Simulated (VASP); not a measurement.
# Te2W in VASP: notebook

The runs below take Te2W through single point, with PBE.

Program: VASP 6.6.1. These are calculated values, not measurements. Logs are shortened: lines on timing, memory, paths and dates and some standing lists are left out, and cuts for length are marked.

## Step 1: The structure

The cell holds a slab with vacuum, 3 atoms: a = 3.561 Å, b = 3.561 Å, c = 11.587 Å, α = 90.00°, β = 90.00°, γ = 120.00°.

## Step 2: Single point, PBE

INCAR

```
SYSTEM = Te2W
PREC = Accurate
ENCUT = 460
EDIFF = 1E-7
ISMEAR = 0
SIGMA = 0.05
LREAL = .False.
LASPH = .True.
NELM = 120
ALGO = Normal
ISIF = 2
LWAVE = .False.
LCHARG = .False.
LDIPOL = .True.
IDIPOL = 3
DIPOL = 0.5 0.5 0.500
GGA = PE
NBANDS = 24
LVHAR = .True.
LVACPOTAV = .True.
```

KPOINTS

```
Automatic mesh
0
Gamma
  6 6 1
  0 0 0
```

POSCAR

```
Te2W
1.0
    3.5605951600      0.0000000000      0.0000000000
   -1.7802975800      3.0835658600      0.0000000000
    0.0000000000      0.0000000000     11.5865735768
Te W
2 1
Direct
    0.3333333333      0.6666666667      0.3452271695
    0.3333333333      0.6666666667      0.6547728305
    0.0000000000      0.0000000000      0.5000000000
```

Potentials or basis: VASP PAW PBE potentials, release 64 (Te, W_sv).

Launch:

```console
$ cat potpaw_PBE.64/Te/POTCAR potpaw_PBE.64/W_sv/POTCAR > POTCAR
$ mpirun -np 1 vasp_std > vasp.out
```

OUTCAR:

```text
SYSTEM = Te2W
   PREC = Accurate
   ENCUT = 460
   EDIFF = 1E-7
   ISMEAR = 0
   LREAL = .False.
   LASPH = .True.
   NELM = 120
   ISIF = 2
   GGA = PE

 Found      7 irreducible k-points:

 Following reciprocal coordinates:
            Coordinates               Weight
  0.000000  0.000000  0.000000      1.000000
  0.166667 -0.000000  0.000000      6.000000
  0.333333 -0.000000  0.000000      6.000000
  0.500000  0.000000  0.000000      3.000000
  0.166667  0.166667  0.000000      6.000000
  0.333333  0.166667  0.000000     12.000000
   k-points           NKPTS =      7   k-points in BZ     NKDIM =      7   number of bands    NBANDS=     24
   number of dos      NEDOS =    301   number of ions     NIONS =      3
   total plane-waves  NPLWV =  65856
   dimension x,y,z NGX =    28 NGY =   28 NGZ =   84
   dimension x,y,z NGXF=    56 NGYF=   56 NGZF=  168
   ions per type =               2   1
   NGX,Y,Z   is equivalent  to a cutoff of  13.07, 13.07, 12.05 a.u.
   NGXF,Y,Z  is equivalent  to a cutoff of  26.15, 26.15, 24.10 a.u.
 SYSTEM =  Te2W
   PREC   = accura    normal or accurate (medium, high low for compatibility)
   ISTART =      0    job   : 0-new  1-cont  2-samecut
   ICHARG =      2    charge: 1-file 2-atom 10-const
   ISPIN  =      1    spin polarized calculation?
   LNONCOLLINEAR =      F non collinear calculations
   LSORBIT =      F    spin-orbit coupling
   LASPH  =      T    aspherical Exc in radial PAW
   ENCUT  =  460.0 eV  33.81 Ry    5.81 a.u.   6.23  6.23 20.26*2*pi/ulx,y,z
   NELM   =    120;   NELMIN=  2; NELMDL= -5     # of ELM steps
   EDIFF  = 0.1E-06   stopping-criterion for ELM
   LREAL  =      F    real-space projection
   EDIFFG = 0.1E-05   stopping-criterion for IOM
   NSW    =      0    number of steps for IOM
   IBRION =     -1    ionic relax: 0-MD 1-quasi-New 2-CG
   NFREE  =      0    steps in history (QN), initial steepest desc. (CG)
   ISIF   =      2    stress and relaxation
   ISYM   =      2    0-nonsym 1-usesym 2-fastsym
   POTIM  = 0.5000    time-step for ionic-motion
   TEBEG  =    0.0;   TEEND  =   0.0 temperature during run
   PSTRESS=    0.0 pullay stress
   NELECT =      26.0000    total number of electrons
   NUPDOWN=      -1.0000    fix difference up-down
   EMIN   =  10.00;   EMAX   =-10.00  energy-range for DOS
   EFERMI =   0.00;   METHOD = LEGACY
   ISMEAR =     0;   SIGMA  =   0.05  broadening in eV -4-tet -1-fermi 0-gaus
   EFERMI_NEDOS =   21; number of points for ismear=-14 and -15
   IALGO  =     38    algorithm
   IMIX   =      4    mixing-type and parameters
     AMIX     =   0.40;   BMIX     =  1.00
     AMIX_MAG =   1.60;   BMIX_MAG =  1.00
  volume/ion in A,a.u.               =      42.40       286.16
  Fermi-wavevector in a.u.,A,eV,Ry     =   0.964323  1.822305 12.652303  0.929918
  Thomas-Fermi vector in A             =   2.093944
   LORBIT       =      0    0 simple, 1 ext, 2 COOP (PROOUT), +10 PAW based schemes
   GGA     = PE    functional components
   LHFCALC =     F    Hartree Fock is set to
   AEXX    =    0.0000 exact exchange contribution
   IVDW    =     0    specifies the selected vdW correction
   LEPSILON=     F    determine dielectric tensor
   LRPA    =     F    only Hartree local field effects (RPA)
 non-spin polarized calculation
 Gauss-broadening in eV      SIGMA  =   0.05
  energy-cutoff  :      460.00
  volume of cell :      127.21
 maximum number of plane-waves:      2864
 NGX is ok and might be reduce to    28
   NGX = 13   NGY = 13   NGZ = 41

 dipolmoment           0.000000      0.000000      0.000000 electrons x Angstroem

 number of electron      26.0000001 magnetization

 dipolmoment           0.000000      0.000000     -0.000000 electrons x Angstroem

 Free energy of the ion-electron system (eV)
  ---------------------------------------------------
  ext. energy  EPLUGINS =         0.00000000
  ---------------------------------------------------
  free energy    TOTEN  =       -19.42458142 eV

  energy without entropy =      -19.42458142  energy(sigma->0) =      -19.42458142

 E-fermi :   3.1261     XC(G=0):  -7.0498

 val. band max:        2.7319562141   @ k =   0.3333   0.3333   0.0000
 cond. band min:       3.7454693719   @ k =   0.3333   0.3333   0.0000
 fundamental gap:      1.0135131578
 Fermi energy:         3.1261008876

 k-point     1 :       0.0000    0.0000    0.0000
  band No.  band energies     occupation
      1     -71.2018      2.00000
      2     -35.4108      2.00000
      3     -35.3821      2.00000
      4     -35.3821      2.00000
      5     -10.2833      2.00000
      6      -9.0555      2.00000
[... 16 lines left out ...]
     23      11.5479      0.00000
     24      11.5479      0.00000

 k-point     2 :       0.1667   -0.0000    0.0000
  band No.  band energies     occupation
      1     -71.2011      2.00000
      2     -35.4062      2.00000
      3     -35.4058      2.00000
      4     -35.3879      2.00000
      5      -9.8937      2.00000
      6      -8.8090      2.00000
[... 16 lines left out ...]
     23      11.7154      0.00000
     24      12.6976      0.00000

 k-point     3 :       0.3333   -0.0000    0.0000
  band No.  band energies     occupation
      1     -71.1995      2.00000
      2     -35.4542      2.00000
      3     -35.3993      2.00000
      4     -35.3959      2.00000
      5      -8.9061      2.00000
      6      -8.2021      2.00000
[... 16 lines left out ...]
     23      11.7674      0.00000
     24      11.9307      0.00000

 k-point     4 :       0.5000    0.0000    0.0000
  band No.  band energies     occupation
      1     -71.1988      2.00000
      2     -35.4780      2.00000
      3     -35.4051      2.00000
      4     -35.3909      2.00000
      5      -8.1995      2.00000
      6      -7.8030      2.00000
[... 16 lines left out ...]
     23      11.1100      0.00000
     24      11.5798      0.00000

 k-point     5 :       0.1667    0.1667    0.0000
  band No.  band energies     occupation
      1     -71.1999      2.00000
      2     -35.4378      2.00000
      3     -35.4009      2.00000
      4     -35.3984      2.00000
      5      -9.1958      2.00000
      6      -8.3740      2.00000
[... 16 lines left out ...]
     23      11.4435      0.00000
     24      11.5789      0.00000

 k-point     6 :       0.3333    0.1667    0.0000
  band No.  band energies     occupation
      1     -71.1987      2.00000
      2     -35.4660      2.00000
      3     -35.4172      2.00000
      4     -35.3909      2.00000
      5      -8.2476      2.00000
      6      -7.8118      2.00000
[... 16 lines left out ...]
     23      11.1894      0.00000
     24      11.9217      0.00000

 [... further k-points ...]

------------------------ aborting loop because EDIFF is reached ----------------------------------------

  FORCE on cell =-STRESS in cart. coord.  units (eV):
  Direction    XX          YY          ZZ          XY          YZ          ZX
  --------------------------------------------------------------------------------------
  -------------------------------------------------------------------------------------
  Total        0.3443499      0.3443499      1.1319707      0.0000000      0.0000000     -0.0000000
  in kB        4.3369029      4.3369029     14.2565660      0.0000000      0.0000000     -0.0000000
  external PRESSURE =       7.6434573 kB  Pullay stress =       0.0000000 kB

 VOLUME and BASIS-vectors are now :
 -----------------------------------------------------------------------------
  energy-cutoff  :      460.00
  volume of cell :      127.21
      direct lattice vectors                 reciprocal lattice vectors
     3.560595160  0.000000000  0.000000000     0.280851924  0.162149934  0.000000000
    -1.780297580  3.083565860  0.000000000     0.000000000  0.324299868  0.000000000
     0.000000000  0.000000000 11.586573577     0.000000000  0.000000000  0.086306792

 POSITION                                       TOTAL-FORCE (eV/Angst)
 -----------------------------------------------------------------------------------
     -0.00000      2.05571      4.00000         0.000000     -0.000000     -0.310082
     -0.00000      2.05571      7.58657         0.000000      0.000000      0.310082
      0.00000      0.00000      5.79329        -0.000000     -0.000000      0.000000
 -----------------------------------------------------------------------------------
    total drift:                                0.000000     -0.000000     -0.000000

  FREE ENERGIE OF THE ION-ELECTRON SYSTEM (eV)
  ---------------------------------------------------
  free  energy   TOTEN  =       -19.4245814154 eV

  energy  without entropy=      -19.4245814154  energy(sigma->0) =      -19.42458142
```

OSZICAR:

```text
N       E                     dE             d eps       ncg     rms          rms(c)
DAV:   1     0.151015992763E+03    0.15102E+03   -0.12832E+04   392   0.850E+02
DAV:   2    -0.106877653200E+02   -0.16170E+03   -0.15306E+03   384   0.216E+02
DAV:   3    -0.198711467144E+02   -0.91834E+01   -0.90115E+01   432   0.491E+01
DAV:   4    -0.201222769685E+02   -0.25113E+00   -0.25088E+00   424   0.807E+00
DAV:   5    -0.201253674578E+02   -0.30905E-02   -0.30902E-02   464   0.950E-01    0.185E+01
DAV:   6    -0.196225680903E+02    0.50280E+00   -0.28015E+00   344   0.906E+00    0.784E+00
DAV:   7    -0.195229194367E+02    0.99649E-01   -0.14074E+00   392   0.496E+00    0.366E+00
DAV:   8    -0.194277214017E+02    0.95198E-01   -0.36939E-01   368   0.305E+00    0.902E-01
DAV:   9    -0.194255864882E+02    0.21349E-02   -0.28904E-02   400   0.778E-01    0.715E-01
DAV:  10    -0.194241930168E+02    0.13935E-02   -0.38405E-03   408   0.389E-01    0.206E-01
DAV:  11    -0.194242668904E+02   -0.73874E-04   -0.33772E-04   344   0.856E-02    0.619E-02
DAV:  12    -0.194244112612E+02   -0.14437E-03   -0.86522E-05   336   0.407E-02    0.405E-02
DAV:  13    -0.194245784250E+02   -0.16716E-03   -0.25027E-04   336   0.600E-02    0.454E-02
DAV:  14    -0.194245828541E+02   -0.44291E-05   -0.97506E-06   352   0.157E-02    0.299E-02
DAV:  15    -0.194245813972E+02    0.14569E-05   -0.54725E-06   336   0.108E-02    0.122E-02
DAV:  16    -0.194245814154E+02   -0.18220E-07   -0.50876E-07   416   0.385E-03
   1 F= -.19424581E+02 E0= -.19424581E+02  d E =-.161458E-29
```

stdout:

```text
POSCAR found type information on POSCAR TeW
 POSCAR found :  2 types and       3 ions
 scaLAPACK will be used
 LDA part: xc-table for (Slater+PW92), standard interpolation
 POSCAR, INCAR and KPOINTS ok, starting setup
 FFT: planning ... GRIDC
[... 27 lines left out ...]
|           W    W  A    A  R    R  N    N  II  N    N   GGGG   !!!           |
|                                                                             |
|     Did not find any points to average over, which means that no vacuum     |
|     field-free region was found. Please increase the size of  your cell     |
|     in the dimension of the dipole correction to obtain accurate            |
|     workfunction values.                                                    |
|                                                                             |
 -----------------------------------------------------------------------------
```

Wall time 26 s (1 thread of AMD EPYC 7R13 (Zen 3), shared host); peak memory 0.2 GiB.

These settings aren't checked as converged: the numbers below hold their error.

Results:

* Free energy: -19.4246 eV
* Largest force: 0.310 eV/Å
* Band gap on the k mesh: 1.01 eV, direct

Caveat: spin-orbit coupling is left out, which moves the levels of the heavy elements.

## Step 3: Single point, PBE

This run uses another cell than the first one, of 27.77 Å³/atom, 0.655 times its volume.

INCAR is that of step 2.

KPOINTS

```
Automatic mesh
0
Gamma
  9 9 1
  0 0 0
```

POSCAR

```
Te2W
1.0
    3.5605951600      0.0000000000      0.0000000000
   -1.7802975800      3.0835658600      0.0000000000
    0.0000000000      0.0000000000      7.5865735768
Te W
2 1
Direct
    0.3333333333      0.6666666667      0.2636236214
    0.3333333333      0.6666666667      0.7363763786
    0.0000000000      0.0000000000      0.5000000000
```

Potentials or basis: VASP PAW PBE potentials, release 64 (Te, W_sv).

Launch:

```console
$ cat potpaw_PBE.64/Te/POTCAR potpaw_PBE.64/W_sv/POTCAR > POTCAR
$ mpirun -np 1 vasp_std > vasp.out
```

OUTCAR:

```text
SYSTEM = Te2W
   PREC = Accurate
   ENCUT = 460
   EDIFF = 1E-7
   ISMEAR = 0
   LREAL = .False.
   LASPH = .True.
   NELM = 120
   ISIF = 2
   GGA = PE

 Found     12 irreducible k-points:

 Following reciprocal coordinates:
            Coordinates               Weight
  0.000000  0.000000  0.000000      1.000000
  0.111111  0.000000  0.000000      6.000000
  0.222222  0.000000  0.000000      6.000000
  0.333333 -0.000000  0.000000      6.000000
  0.444444  0.000000  0.000000      6.000000
  0.111111  0.111111  0.000000      6.000000
[... 245 lines left out ...]
  FORCE on cell =-STRESS in cart. coord.  units (eV):
  Direction    XX          YY          ZZ          XY          YZ          ZX
  --------------------------------------------------------------------------------------
  -------------------------------------------------------------------------------------
  Total       -0.0394331     -0.0394331      4.4485255      0.0000000      0.0000000     -0.0000000
  in kB       -0.7584894     -0.7584894     85.5667761      0.0000000      0.0000000     -0.0000000
  external PRESSURE =      28.0165991 kB  Pullay stress =       0.0000000 kB

 VOLUME and BASIS-vectors are now :
 -----------------------------------------------------------------------------
  energy-cutoff  :      460.00
  volume of cell :       83.30
      direct lattice vectors                 reciprocal lattice vectors
     3.560595160  0.000000000  0.000000000     0.280851924  0.162149934  0.000000000
    -1.780297580  3.083565860  0.000000000     0.000000000  0.324299868  0.000000000
     0.000000000  0.000000000  7.586573577     0.000000000  0.000000000  0.131811811

 POSITION                                       TOTAL-FORCE (eV/Angst)
 -----------------------------------------------------------------------------------
     -0.00000      2.05571      2.00000        -0.000000      0.000000     -0.098106
     -0.00000      2.05571      5.58657         0.000000      0.000000      0.098106
      0.00000      0.00000      3.79329        -0.000000      0.000000      0.000000
 -----------------------------------------------------------------------------------
    total drift:                                0.000000     -0.000000     -0.000000

  FREE ENERGIE OF THE ION-ELECTRON SYSTEM (eV)
  ---------------------------------------------------
  free  energy   TOTEN  =       -19.0330630628 eV

  energy  without entropy=      -19.0330630628  energy(sigma->0) =      -19.03306306
```

Wall time 24 s (1 thread of AMD EPYC 7R13 (Zen 3), shared host); peak memory 0.17 GiB.

These settings aren't checked as converged: the numbers below hold their error.

Results:

```
Free energy            : -19.0331 eV
Largest force          : 0.098 eV/Å
Band gap on the k mesh : 1.10 eV, direct
```

Caveat: spin-orbit coupling is left out, which moves the levels of the heavy elements.

## Step 4: Single point, PBE

INCAR is that of step 3.

KPOINTS

```
Automatic mesh
0
Gamma
  7 7 1
  0 0 0
```

POSCAR

```
Te2W
1.0
    3.5605951600      0.0000000000      0.0000000000
   -1.7802975800      3.0835658600      0.0000000000
    0.0000000000      0.0000000000     11.5865735768
Te W
2 1
Direct
    0.3333333333      0.6666666667      0.3452271695
    0.3333333333      0.6666666667      0.6547728305
    0.0000000000      0.0000000000      0.5000000000
```

Launch:

```console
$ cat potpaw_PBE.64/Te/POTCAR potpaw_PBE.64/W_sv/POTCAR > POTCAR
$ mpirun -np 1 vasp_std > vasp.out
```

Wall time 28 s (1 thread of AMD EPYC 7R13 (Zen 3), shared host); peak memory 0.2 GiB.

The run converged, but some of its settings lie outside the range that counts as converged, so its numbers aren't taken as properties of the slab.

What came out:

| Property | Result |
| --- | --- |
| Free energy | -19.4289 eV |
| Largest force | 0.302 eV/Å |
| Band gap on the k mesh | 1.53 eV, direct |

Caveat: spin-orbit coupling is left out, which moves the levels of the heavy elements.
